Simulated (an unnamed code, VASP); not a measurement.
# Cross-check of AlAs between VASP and the unnamed code

Aim: how closely do two programs agree when they are given the same cell, functional and k mesh? The cell is taken from a series of runs on this material, whose earlier steps may have relaxed, scaled, displaced or heated it; both programs get it as it stands.

Calculated with the unnamed code; plane waves, with VASP 6.6.1 beside it; LDA.

## 1. Set-up

The structure is tetragonal, space group I-4m2 (No. 119). The conventional cell has a = 4.008 Å, b = 4.008 Å, c = 5.516 Å, α = 90.00°, β = 90.00°, γ = 90.00°. Al has 4 As at 2.43 Å nearest. As has 4 Al at 2.43 Å nearest. Farther neighbours are not listed.

## 2. The unnamed code: zone-centre phonons, LDA

The unnamed code runs on its PAW soft_1 files.

Second derivatives magnify differences that forces hide, and they need a tight electronic threshold.

The input, input.yaml:

```yaml
crystal:
  lattice:
    - [0.0, 2.8339259201, 2.7581479784]
    - [2.8339259201, 0.0, 2.7581479784]
    - [2.8339259201, 2.8339259201, 0.0]
  atoms:
    - { symbol: Al, position: [0.0, 0.0, 0.0] }
    - { symbol: As, position: [0.75, 0.75, 0.75] }
kpoints:
  mp_grid: { grid: [12, 12, 12] }
hamiltonian:
  xc: lda
  pseudopotentials: { kind: paw, paw: { folder: soft_1 }, xc_functional: pbe }
scf:
  occupations: { method: fixed }
output:
  eigenvalues: true
phonons:
  method: dfpt
  dielectric: true
  rigid_motions: translations
```

Launch:

```
dft run input.yaml --threads 4 --pin off --max-ram 10240MiB --backend cpu --events-out ev --progress --plain --runs-dir out
```

Numbers of over 12 decimals in the logs are rounded to 6 here.

The log of the run:

```text
Engine: dft, aarch64-unknown-linux-gnu
Pseudopotentials: kind: paw
Pseudopotential: Al, paw, valence charge 3, recommended cutoff 420 eV (normal), soft_1/Al.paw
Pseudopotential: As, paw, valence charge 15, recommended cutoff 420 eV (normal), soft_1/As.paw
Functional definition: SPW92
  exchange = slater_x
  correlation = pw_c
Crystal: 2 atoms, lattice volume = 44.302 Å³
Basis set: ecut = 420 eV, 877 PW (Γ), exchange–correlation on 54×54×54 points (8 copies of the dense FFT grid, shifted against one another)
Bands: 13, of which v1, the nominal top of the filled ones, is band 9 counted from 1 (8 counted from 0)
Symmetry: 8 space group operations
k-points: 868 of 1728 (irreducible under 1 space group operation, time reversal used)
Non-local potential: Al, projectors of the file, l = 0: 2, l = 1: 2, l = 2: 1
Non-local potential: As, projectors of the file, l = 0: 2, l = 1: 2, l = 2: 3, l = 3: 1
PAW form: soft (Blöchl's): semilocal exchange-correlation on the pseudo side does not see the compensation charge
PAW frozen core: Al, regenerated for the run's functional, and the local potential with it (the file was generated under x = pbe(κ = 0.804, μ = 0.219515), c = pbe(β = 0.066725))
PAW frozen core: As, regenerated for the run's functional, and the local potential with it (the file was generated under x = pbe(κ = 0.804, μ = 0.219515), c = pbe(β = 0.066725))
PAW one-centre angular grid: Al, 110 points (default); XC on 64 Gauss nodes
PAW one-centre angular grid: As, 590 points (default); XC on 64 Gauss nodes
Initial density: superposition of atomic densities (chi_scale 0.1, normalization cell, long waves kept (reshape's long-wave potential 0.00 eV rms))
Initial wavefunctions: pseudopotential atomic-orbital guess
Functional: x = slater, c = lda
SCF iter   1: F=—  HF=-5287.759387 eV  |F-HF|=—  |Δ(HF+E_count)|=         —  Δρ=3.82e-2  dr2=7.73e-1  ethr=3.10e-3  ⟨swp⟩=4.6  Hψ=58211  notcnv=0  defer=1548
preconditioner: auto → none  [insulator: Δε(μ)=1.716 eV  Ē_g=10.250 eV  n_scr=14 (ndim 8)  ℏωp=15.8 eV  f_vac=0.000  ε∞_Penn≈3.4]
SCF iter   2: F=—  HF=-5287.521205 eV  |F-HF|=—  |Δ(HF+E_count)|=   2.38e-1  Δρ=1.60e-2  dr2=8.38e-2  ethr=3.10e-3  ⟨swp⟩=2.1  Hψ=20880  notcnv=0  defer=1539
SCF iter   3: F=—  HF=-5287.495409 eV  |F-HF|=—  |Δ(HF+E_count)|=   2.58e-2  Δρ=4.23e-3  dr2=8.17e-3  ethr=4.66e-4  ⟨swp⟩=2.5  Hψ=20580  notcnv=0  defer=1636
SCF iter   4: F=—  HF=-5287.491906 eV  |F-HF|=—  |Δ(HF+E_count)|=   3.50e-3  Δρ=9.26e-4  dr2=2.13e-4  ethr=4.54e-5  ⟨swp⟩=2.0  Hψ=20781  notcnv=0  defer=1732
SCF iter   5: F=—  HF=-5287.491859 eV  |F-HF|=—  |Δ(HF+E_count)|=   4.74e-5  Δρ=1.66e-4  dr2=4.60e-6  ethr=1.19e-6  ⟨swp⟩=3.0  Hψ=16569  notcnv=0  defer=1736
SCF iter   6: F=—  HF=-5287.491860 eV  |F-HF|=—  |Δ(HF+E_count)|=   4.70e-7  Δρ=2.10e-5  dr2=6.92e-8  ethr=2.56e-8  ⟨swp⟩=2.0  Hψ=18786  notcnv=0  defer=2
SCF iter   7: F=—  HF=-5287.491859 eV  |F-HF|=—  |Δ(HF+E_count)|=   1.43e-8  Δρ=7.36e-7  dr2=1.56e-10  ethr=3.85e-10  ⟨swp⟩=2.0  Hψ=16467  notcnv=0
SCF iter   8: F=-5287.491859 eV  HF=-5287.491859 eV  |F-HF|=3.64e-12  |Δ(HF+E_count)|=  8.28e-11  Δρ=1.04e-7  dr2=3.28e-12  ethr=1.00e-12  ⟨swp⟩=7.4  Hψ=66105  notcnv=0
SCF 1 converged in 8 iterations: F = -5287.491859 eV  dr2 = 3.28e-12
  greatest PAW one-centre occupation: 0.999 electrons in one spin orbital (limit 2), on the As atom at site 1 (counted from 0), in its partial waves of l = 2
NSCF: frozen V_eff on 3 k-points
DFPT response loops at Γ: preconditioner auto → none (the input reference at scf.mixing.eps_inf says where Resta's filter doesn't serve); β = 0.50; Broyden in place of MSR1
── the response to a field inside a basis, on 12×12×12 k-points: an SCF that follows is theirs, and a resumed run solves both again ──
Bands: 10, of which v1, the nominal top of the filled ones, is band 9 counted from 1 (8 counted from 0)
k-points: 468 of 1728 (irreducible under 2 space group operations, time reversal used)
Initial density: handed on by an earlier stage of this run
Initial wavefunctions: pseudopotential atomic-orbital guess (no wavefunctions were taken with the density)
Eigensolver: Dense (468 Hₖ)
SCF iter   1: F=—  HF=-5287.490979 eV  |F-HF|=—  |Δ(HF+E_count)|=         —  Δρ=7.42e-5  dr2=8.56e-7  ethr=1.00e-1
preconditioner: auto → none  [insulator: Δε(μ)=1.266 eV  Ē_g=7.737 eV  n_scr=14 (ndim 8)  ℏωp=15.8 eV  f_vac=0.001  ε∞_Penn≈5.2]
SCF iter   2: F=—  HF=-5287.490979 eV  |F-HF|=—  |Δ(HF+E_count)|=   1.56e-7  Δρ=4.11e-5  dr2=2.98e-7  ethr=4.76e-9
SCF iter   3: F=-5287.490979 eV  HF=-5287.490979 eV  |F-HF|=3.26e-8  |Δ(HF+E_count)|=   6.92e-8  Δρ=8.71e-6  dr2=2.50e-8  ethr=1.66e-9
SCF 1 converged in 3 iterations: F = -5287.490979 eV  dr2 = 2.50e-8
DFPT response loops at Γ: mixed as the last ones told, above
WARN: field response: ε∞ stands inside a basis, on 12×12×12 points; the force constants stand on the 12×12×12 k-mesh, whose period is 13.68 times the interband length at k = (0.0000, 0.0000, 0.0000), direct gap 1.945 eV, under 14: take them and everything formed from them as unconverged, and compare with a denser kpoints.mp_grid
SCF converged after 8 iterations
Free energy (F): -5287.491859 eV
Harris-Foulkes:  -5287.491859 eV  (|F-HF|=3.64e-12)
Internal energy: -5287.491859 eV  (E = F + TS)
E sigma→0 (E₀):  -5287.491859 eV
Fermi energy:    6.199430 eV
--- Per-component energies (eV) ---
  E_band       = -273.158870
  E_kinetic    = 121.984174
  E_local      = -2368.569956  (includes V_loc(G=0)·N_el)
  E_nonlocal   = -378.852062
  E_hartree    = 1289.304335
  E_xc         = -108.079023
  E_vxc        = -104.091895  (∫ρ·V_xc dr)
  E_paw        = -2377.623962  (= ΣΔE_a)
  E_vpaw       = -122.237715  (= ΣTr[D̂ρ^β])
  E_aug_tail   = -0.000011  (compensation charges beyond the density's cutoff)
  E_ewald      = -1467.786300
  E_core_change = 2.130946  (= ΣΔE_core)
  E_smearing   = -0.000000  (= −TS)
  E_closure    = -0.000000  (closes the sum)
  Σ components = -5287.491859   (vs F -5287.491859, Δ=0.00e0)
--- Band table (eV; the first three rows and the last of 868) ---
  k-point 0: bands = [... 5 lower, -5.9247, 6.0724, 6.0724, 6.1994, 8.1441, 10.3984, 10.4405, 10.4405]
  k-point 1: bands = [... 5 lower, -5.8546, 5.3102, 5.9885, 6.0883, 8.6839, 10.4922, 10.5777, 10.5959]
  k-point 2: bands = [... 5 lower, -5.6504, 3.9731, 5.7844, 5.9113, 8.9263, 10.8561, 10.8588, 11.3342]
  k-point 867: bands = [... 5 lower, -4.4672, 0.4307, 5.1706, 5.3877, 8.2066, 10.6755, 10.9198, 13.7650]
--- Phonons (Γ-DFPT): 4 representative perturbations + reference, on 868 of 1728 k-points (Σ response iterations 12) ---
  k mesh reduced under 1 symmetry operation, with k and −k counted as one. Each operation leaves every solved perturbation unchanged. A smaller set is not considered because the run solves the response to a homogeneous field
  ASR residual: 4.681e-5 → 0.000e0 eV/Å²; symmetrization residual: 8.978e-7 eV/Å²
  ASR residual per site (eV/Å²): 2.27e-5 4.68e-5
  Γ frequencies (cm⁻¹): 0.00 0.00 0.00 358.38 361.80 361.80
  ε∞ (high-frequency dielectric tensor):
        9.472291     0.000000    -0.000000
        0.000000     9.472291     0.000000
       -0.000000     0.000000     9.321783
  ε⁰ (static dielectric tensor: ions relaxed, cell fixed):
       11.515475    -0.000000    -0.000000
       -0.000000    11.515475     0.000000
       -0.000000     0.000000    11.184608
  ε⁰ − ε∞ (ionic part):
        2.043185    -0.000000    -0.000000
       -0.000000     2.043185     0.000000
       -0.000000     0.000000     1.862825
  softest optical mode at Γ: 358.38 cm⁻¹; the repairs (sum rule, projections) moved no ω² at Γ by more than (0.53 cm⁻¹)²
  Born effective charges Z* (e; rows j = field, columns β = displacement):
    site 0:
         2.18556   -0.00000   -0.00000
        -0.00000    2.18556    0.00000
         0.00000    0.00000    2.06715
    site 1:
        -2.18556    0.00000    0.00000
         0.00000   -2.18556   -0.00000
         0.00000    0.00000   -2.06715
  Z* charge neutrality: 4.040e-5 e pre-enforcement
  solved inside a basis spanned on kpoints, on 12×12×12 k-points, its susceptibility summed on 16×16×16: ε∞ is read to err by 2.7e-2, Z* by 1.6e-2 e (field_mesh: kpoints solves on kpoints); Z* is corrected for what the basis lacks
  optical modes at Γ without the LO–TO term, one row a degenerate level:
      ω (cm⁻¹)  modes    IR ((D/Å)²/amu)
        358.38      1             4.9696
        361.80      2            11.1105
  optical modes at Γ + LO–TO along q̂ = [1.0000, 0.0000, 0.0000]:
      ω (cm⁻¹)  modes    IR ((D/Å)²/amu)
        358.38      1             4.9696
        361.80      1             5.5552
        398.91      1             5.5552
  optical modes at Γ + LO–TO along q̂ = [0.0000, 1.0000, 0.0000]:
      ω (cm⁻¹)  modes    IR ((D/Å)²/amu)
        358.38      1             4.9696
        361.80      1             5.5552
        398.91      1             5.5552
  optical modes at Γ + LO–TO along q̂ = [0.0000, 0.0000, 1.0000]:
      ω (cm⁻¹)  modes    IR ((D/Å)²/amu)
        361.80      2            11.1105
        392.56      1             4.9696
```

Run time: 1.7 min. Hardware: 4 threads of Arm Neoverse V2, shared host; peak memory 1.9 GiB.

The column dr2 measures how far the density is from self-consistency, as an energy; F and HF (Harris–Foulkes) agree once it is small.

(Continued in part 2 of 2.)

[Lines on the potential files, build, host, timing and source positions are cut from VASP's logs without a mark.]

[Logs are printed without paths, hosts, clocks, repeated set-up lines and the standing remarks that a program may print on its own settings, such as how far it seeks lower states.]

[Hosts, paths, dates, database ids (printed as entryN), source tags and the programs' standing remarks are cut or masked in the printed files.]

[VASP runs that did not converge can be left out without a line of their own.]
